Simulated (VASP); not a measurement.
A run of VASP 6.6.1 is set up as follows.

POSCAR

```
SrMg3
1.0
    3.5210571482      0.0000000000      0.0000000000
   -1.7605285741      3.0493249386      0.0000000000
    0.0000000000      0.0000000000     10.9781350288
Sr Mg
1 3
Direct
    0.6666666667      0.3333333333      0.5000000000
    0.6666666667      0.3333333333      0.0000000000
    0.0000000000      0.0000000000      0.2269671054
    0.0000000000      0.0000000000      0.7730328946
```

Contents of INCAR.step1:

```
SYSTEM = SrMg3
PREC = Accurate
ENCUT = 520
ISMEAR = 1
SIGMA = 0.05
LREAL = .FALSE.
LASPH = .TRUE.
NELM = 60
NBANDS = 16
GGA = PE
ALGO = Normal
EDIFF = 1E-4
LWAVE = .TRUE.
LCHARG = .FALSE.
```

File INCAR.step2:

```
SYSTEM = SrMg3
PREC = Accurate
ENCUT = 520
EDIFF = 1E-6
ISMEAR = 1
SIGMA = 0.05
LREAL = .FALSE.
LASPH = .TRUE.
NELM = 60
ALGO = Normal
ISIF = 2
LWAVE = .FALSE.
LCHARG = .TRUE.
METAGGA = R2SCAN
LMIXTAU = .TRUE.
LELF = .TRUE.
LVHAR = .TRUE.
NBANDS = 16
ISTART = 1
```

The input KPOINTS:

```
Automatic mesh
0
G
  8 8 3
  0 0 0
```

Potentials or basis: VASP PAW PBE potentials, release 64 (Sr_sv, Mg).

Command:

```console
$ cat potpaw_PBE.64/Sr_sv/POTCAR potpaw_PBE.64/Mg/POTCAR > POTCAR
$ cp INCAR.step1 INCAR
$ mpirun -np 1 vasp_std > vasp.out
$ cp INCAR.step2 INCAR
$ mpirun -np 1 vasp_std > vasp.out
```

Problem. Predict the pressure.

Solution. -0.1 GPa.

Problem. What does it give for the band gap on the k mesh?

Solution. Zero (bands 8 and 9 overlap by 1.19 eV).

Forces on the atoms (eV/Å):
```
Sr   0.000  0.000  0.000
Mg   0.000  0.000  0.000
Mg   0.000  0.000  0.002
Mg   0.000  0.000 -0.002
```

Caveat: the PAW data sets were made with another functional, which shifts forces and pressure a little.

The r2SCAN single point behind this (4 atoms in its input) needed 70 s of wall time on one MPI rank of Intel Xeon 6975P-C (Granite Rapids). The host was shared, so the time is rough.
